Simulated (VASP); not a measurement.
# PtRh3 (Pm-3m) in VASP: single point with r2SCAN

Aim: the single point of PtRh3 with r2SCAN.

Program: VASP 6.6.1. These are calculated values, not measurements. Logs are shortened: lines on timing, memory, paths and dates and some standing lists are left out, and cuts for length are marked.

### 1 The cell of the first run

Symmetry: Pm-3m, No. 221, cubic system. The conventional cell has a = 3.840 Å, b = 3.840 Å, c = 3.840 Å, α = 90.00°, β = 90.00°, γ = 90.00°. Rh (site symmetry 4/mmm) has 8 Rh at 2.72 Å and 4 Pt at 2.72 Å within 3.6 Å. Pt (site symmetry m-3m) has 12 Rh at 2.72 Å within 3.6 Å.

### 2 Single point, r2SCAN

The input, POSCAR:

```
PtRh3
1.0
    3.8404810000      0.0000000000      0.0000000000
    0.0000000000      3.8404810000      0.0000000000
    0.0000000000      0.0000000000      3.8404810000
Rh Pt
3 1
Direct
    0.5000000000      0.0000000000      0.0000000000
    0.0000000000      0.5000000000      0.0000000000
    0.0000000000      0.0000000000      0.5000000000
    0.5000000000      0.5000000000      0.5000000000
```

The input, INCAR.step1:

```
PREC = Accurate
ENCUT = 680
ISMEAR = -1
SIGMA = 0.1
LREAL = False
LASPH = True
NELM = 120
NBANDS = 42
GGA = PE
ALGO = Normal
EDIFF = 1E-5
LWAVE = True
LCHARG = False
GGA_COMPAT = False
```

The input, INCAR.step2:

```
PREC = Accurate
ENCUT = 680
EDIFF = 1E-6
ISMEAR = -1
SIGMA = 0.1
LREAL = False
LASPH = True
NELM = 120
ALGO = Normal
ISIF = 2
LWAVE = False
LCHARG = True
METAGGA = R2SCAN
LMIXTAU = True
LELF = True
LVHAR = True
NBANDS = 42
ISTART = 1
GGA_COMPAT = False
```

The input, KPOINTS:

```
regular mesh
0
Gamma
  6 6 6
```

Potentials or basis: VASP PAW PBE potentials, release 64 (Rh_sv_GW, Pt_sv_GW).

Launch:

```console
> cat potpaw_PBE.64/Rh_sv_GW/POTCAR potpaw_PBE.64/Pt_sv_GW/POTCAR > POTCAR
> cp INCAR.step1 INCAR
> mpirun -np 1 vasp_std > vasp.out
> cp INCAR.step2 INCAR
> mpirun -np 1 vasp_std > vasp.out
```

OUTCAR:

```text
PREC = Accurate
   ENCUT = 680
   EDIFF = 1E-6
   ISMEAR = -1
   LREAL = False
   LASPH = True
   NELM = 120
   ISIF = 2
   METAGGA = R2SCAN
   ISTART = 1

 ion  position               nearest neighbor table
   1  0.500  0.000  0.000-   4 2.72   4 2.72   4 2.72   4 2.72
   2  0.000  0.500  0.000-   4 2.72   4 2.72   4 2.72   4 2.72
   3  0.000  0.000  0.500-   4 2.72   4 2.72   4 2.72   4 2.72
   4  0.500  0.500  0.500-   1 2.72   2 2.72   3 2.72   1 2.72   2 2.72   1 2.72   3 2.72   1 2.72
                             2 2.72   3 2.72   2 2.72   3 2.72

  LATTYP: Found a simple cubic cell.
 ALAT       =     3.8404810000

  Lattice vectors:

 A1 = (   3.8404810000,   0.0000000000,   0.0000000000)
 A2 = (   0.0000000000,   3.8404810000,   0.0000000000)
 A3 = (   0.0000000000,   0.0000000000,   3.8404810000)

Analysis of symmetry for initial positions (statically):
=====================================================================
 Subroutine PRICEL returns:
 Original cell was already a primitive cell.

 Routine SETGRP: Setting up the symmetry group for a
 simple cubic supercell.

 Subroutine GETGRP returns: Found 48 space group operations
 (whereof 48 operations were pure point group operations)
 out of a pool of 48 trial point group operations.

The static configuration has the point symmetry O_h .

Analysis of symmetry for dynamics (positions and initial velocities):
=====================================================================
 Subroutine PRICEL returns:
 Original cell was already a primitive cell.

 Routine SETGRP: Setting up the symmetry group for a
 simple cubic supercell.

 Subroutine GETGRP returns: Found 48 space group operations
 (whereof 48 operations were pure point group operations)
 out of a pool of 48 trial point group operations.

The dynamic configuration has the point symmetry O_h .

 Subroutine INISYM returns: Found 48 space group operations
 (whereof 48 operations are pure point group operations),
 and found     1 'primitive' translations

----------------------------------------------------------------------------------------

                                     Primitive cell

  volume of cell :      56.6444

  direct lattice vectors                    reciprocal lattice vectors
     3.840481000  0.000000000  0.000000000     0.260384051  0.000000000  0.000000000
     0.000000000  3.840481000  0.000000000     0.000000000  0.260384051  0.000000000
     0.000000000  0.000000000  3.840481000     0.000000000  0.000000000  0.260384051

  length of vectors
     3.840481000  3.840481000  3.840481000     0.260384051  0.260384051  0.260384051

  position of ions in fractional coordinates (direct lattice)
     0.500000000  0.000000000  0.000000000
     0.000000000  0.500000000  0.000000000
     0.000000000  0.000000000  0.500000000
     0.500000000  0.500000000  0.500000000

  ion indices of the primitive-cell ions
   primitive index   ion index
                 1           1
                 2           2
                 3           3
                 4           4

----------------------------------------------------------------------------------------

 KPOINTS: regular mesh

Automatic generation of k-mesh.
 Grid dimensions read from file:
 generate k-points for:    6    6    6

 Generating k-lattice:

  Cartesian coordinates                     Fractional coordinates (reciprocal lattice)
     0.043397342  0.000000000  0.000000000     0.166666667  0.000000000  0.000000000
     0.000000000  0.043397342  0.000000000     0.000000000  0.166666667  0.000000000
     0.000000000  0.000000000  0.043397342     0.000000000  0.000000000  0.166666667

  Length of vectors
     0.043397342  0.043397342  0.043397342

  Shift w.r.t. Gamma in fractional coordinates (k-lattice)
     0.000000000  0.000000000  0.000000000

 Subroutine IBZKPT returns following result:
 ===========================================

 Found     20 irreducible k-points:

 Following reciprocal coordinates:
            Coordinates               Weight
  0.000000  0.000000  0.000000      1.000000
  0.166667  0.000000  0.000000      6.000000
  0.333333  0.000000  0.000000      6.000000
  0.500000  0.000000  0.000000      3.000000
  0.166667  0.166667  0.000000     12.000000
  0.333333  0.166667  0.000000     24.000000
[... 12 lines left out ...]
  0.500000  0.500000  0.333333      6.000000
  0.500000  0.500000  0.500000      1.000000
   k-points           NKPTS =     20   k-points in BZ     NKDIM =     20   number of bands    NBANDS=     42
   number of dos      NEDOS =    301   number of ions     NIONS =      4
   total plane-waves  NPLWV =  46656
   dimension x,y,z NGX =    36 NGY =   36 NGZ =   36
   dimension x,y,z NGXF=    72 NGYF=   72 NGZF=   72
   ions per type =               3   1
   NGX,Y,Z   is equivalent  to a cutoff of  15.58, 15.58, 15.58 a.u.
   NGXF,Y,Z  is equivalent  to a cutoff of  31.17, 31.17, 31.17 a.u.
 SYSTEM =  unknown system
   PREC   = accura    normal or accurate (medium, high low for compatibility)
   ISTART =      1    job   : 0-new  1-cont  2-samecut
   ICHARG =      0    charge: 1-file 2-atom 10-const
   ISPIN  =      1    spin polarized calculation?
   LNONCOLLINEAR =      F non collinear calculations
   LSORBIT =      F    spin-orbit coupling
   LASPH  =      T    aspherical Exc in radial PAW
   ENCUT  =  680.0 eV  49.98 Ry    7.07 a.u.   8.17  8.17  8.17*2*pi/ulx,y,z
   NELM   =    120;   NELMIN=  2; NELMDL=  0     # of ELM steps
   EDIFF  = 0.1E-05   stopping-criterion for ELM
   LREAL  =      F    real-space projection
   EDIFFG = 0.1E-04   stopping-criterion for IOM
   NSW    =      0    number of steps for IOM
   IBRION =     -1    ionic relax: 0-MD 1-quasi-New 2-CG
   NFREE  =      0    steps in history (QN), initial steepest desc. (CG)
   ISIF   =      2    stress and relaxation
   ISYM   =      2    0-nonsym 1-usesym 2-fastsym
   POTIM  = 0.5000    time-step for ionic-motion
   TEBEG  =    0.0;   TEEND  =   0.0 temperature during run
   PSTRESS=    0.0 pullay stress
   NELECT =      69.0000    total number of electrons
   NUPDOWN=      -1.0000    fix difference up-down
   EMIN   =  10.00;   EMAX   =-10.00  energy-range for DOS
   EFERMI =   0.00;   METHOD = LEGACY
   ISMEAR =    -1;   SIGMA  =   0.10  broadening in eV -4-tet -1-fermi 0-gaus
   EFERMI_NEDOS =   21; number of points for ismear=-14 and -15
   IALGO  =     38    algorithm
   IMIX   =      4    mixing-type and parameters
     AMIX     =   0.40;   BMIX     =  1.00
     AMIX_MAG =   1.60;   BMIX_MAG =  1.00
  volume/ion in A,a.u.               =      14.16        95.56
  Fermi-wavevector in a.u.,A,eV,Ry     =   1.748392  3.303983 41.591322  3.056876
  Thomas-Fermi vector in A             =   2.819508
   LORBIT       =      0    0 simple, 1 ext, 2 COOP (PROOUT), +10 PAW based schemes
   METAGGA = R2SCAN    functional components
   LHFCALC =     F    Hartree Fock is set to
   AEXX    =    0.0000 exact exchange contribution
   IVDW    =     0    specifies the selected vdW correction
   LEPSILON=     F    determine dielectric tensor
   LRPA    =     F    only Hartree local field effects (RPA)
 non-spin polarized calculation
  energy-cutoff  :      680.00
  volume of cell :       56.64
 maximum number of plane-waves:      2301
 NGX is ok and might be reduce to    36
   NGX = 17   NGY = 17   NGZ = 17

 number of electron      69.0000019 magnetization

 Free energy of the ion-electron system (eV)
  ---------------------------------------------------
  ext. energy  EPLUGINS =         0.00000000
  ---------------------------------------------------
  free energy    TOTEN  =      -121.47496803 eV

  energy without entropy =     -121.28683733  energy(sigma->0) =     -121.38090268

 E-fermi :  10.5734     XC(G=0): -15.2290

 val. band max:       10.5502218613   @ k =   0.1667   0.1667   0.0000
 cond. band min:      10.6028476750   @ k =   0.1667   0.0000   0.0000
 fundamental gap:      0.0526258137
 Fermi energy:        10.5733773027

 k-point     1 :       0.0000    0.0000    0.0000
  band No.  band energies     occupation
      1     -90.5633      2.00000
      2     -70.4416      2.00000
      3     -70.3338      2.00000
      4     -70.3338      2.00000
      5     -44.1307      2.00000
      6     -44.1307      2.00000
[... 34 lines left out ...]
     41      21.0993      0.00000
     42      23.3401      0.00000

 k-point     2 :       0.1667    0.0000    0.0000
  band No.  band energies     occupation
      1     -90.5632      2.00000
      2     -70.4353      2.00000
      3     -70.3402      2.00000
      4     -70.3338      2.00000
      5     -44.1302      2.00000
      6     -44.1300      2.00000
[... 34 lines left out ...]
     41      21.2186      0.00000
     42      22.8430      0.00000

 k-point     3 :       0.3333    0.0000    0.0000
  band No.  band energies     occupation
      1     -90.5632      2.00000
      2     -70.4190      2.00000
      3     -70.3566      2.00000
      4     -70.3337      2.00000
      5     -44.1293      2.00000
      6     -44.1285      2.00000
[... 34 lines left out ...]
     41      20.7696      0.00000
     42      22.2389      0.00000

 k-point     4 :       0.5000    0.0000    0.0000
  band No.  band energies     occupation
      1     -90.5632      2.00000
      2     -70.4059      2.00000
      3     -70.3697      2.00000
      4     -70.3336      2.00000
      5     -44.1289      2.00000
      6     -44.1278      2.00000
[... 664 lines left out ...]
     41      17.6911      0.00000
     42      19.3683      0.00000

 k-point    19 :       0.5000    0.5000    0.3333
  band No.  band energies     occupation
      1     -90.5632      2.00000
      2     -70.3694      2.00000
      3     -70.3694      2.00000
      4     -70.3694      2.00000
      5     -44.1362      2.00000
      6     -44.1362      2.00000
[... 34 lines left out ...]
     41      17.8026      0.00000
     42      20.1145      0.00000

 k-point    20 :       0.5000    0.5000    0.5000
  band No.  band energies     occupation
      1     -90.5631      2.00000
      2     -70.3693      2.00000
      3     -70.3693      2.00000
      4     -70.3693      2.00000
      5     -44.1373      2.00000
      6     -44.1373      2.00000
[... 34 lines left out ...]
     41      16.8912      0.00000
     42      19.5270      0.00000

------------------------ aborting loop because EDIFF is reached ----------------------------------------

  FORCE on cell =-STRESS in cart. coord.  units (eV):
  Direction    XX          YY          ZZ          XY          YZ          ZX
  --------------------------------------------------------------------------------------
  -------------------------------------------------------------------------------------
  Total       -0.3532575     -0.3532575     -0.3532575      0.0000000     -0.0000000      0.0000000
  in kB       -9.9918319     -9.9918319     -9.9918319      0.0000000     -0.0000000      0.0000000
  external PRESSURE =      -9.9918319 kB  Pullay stress =       0.0000000 kB

 VOLUME and BASIS-vectors are now :
 -----------------------------------------------------------------------------
  energy-cutoff  :      680.00
  volume of cell :       56.64
      direct lattice vectors                 reciprocal lattice vectors
     3.840481000  0.000000000  0.000000000     0.260384051  0.000000000  0.000000000
     0.000000000  3.840481000  0.000000000     0.000000000  0.260384051  0.000000000
     0.000000000  0.000000000  3.840481000     0.000000000  0.000000000  0.260384051

 POSITION                                       TOTAL-FORCE (eV/Angst)
 -----------------------------------------------------------------------------------
      1.92024      0.00000      0.00000         0.000000      0.000000      0.000000
      0.00000      1.92024      0.00000         0.000000      0.000000      0.000000
      0.00000      0.00000      1.92024         0.000000      0.000000      0.000000
      1.92024      1.92024      1.92024         0.000000      0.000000      0.000000
 -----------------------------------------------------------------------------------
    total drift:                                0.000000      0.000000     -0.000000

  FREE ENERGIE OF THE ION-ELECTRON SYSTEM (eV)
  ---------------------------------------------------
  free  energy   TOTEN  =      -121.4749680306 eV

  energy  without entropy=     -121.2868373276  energy(sigma->0) =     -121.38090268
```

Run time: 5.3 min. Hardware: 1 thread of Intel Xeon Platinum 8259CL at 2.50GHz (Skylake/Cascade Lake), shared host; peak memory 0.26 GiB.

What came out:

- Free energy: -121.4750 eV
- Pressure: -1.0 GPa
- Band gap on the k mesh: zero (an odd number of electrons rules out a gap without spin polarisation)

Caveat: the PAW data sets were made with another functional, which shifts forces and pressure a little; spin-orbit coupling is left out, which moves the levels of the heavy elements.

The gap in the log of VASP goes by the Fermi energy; the results here count the filled bands.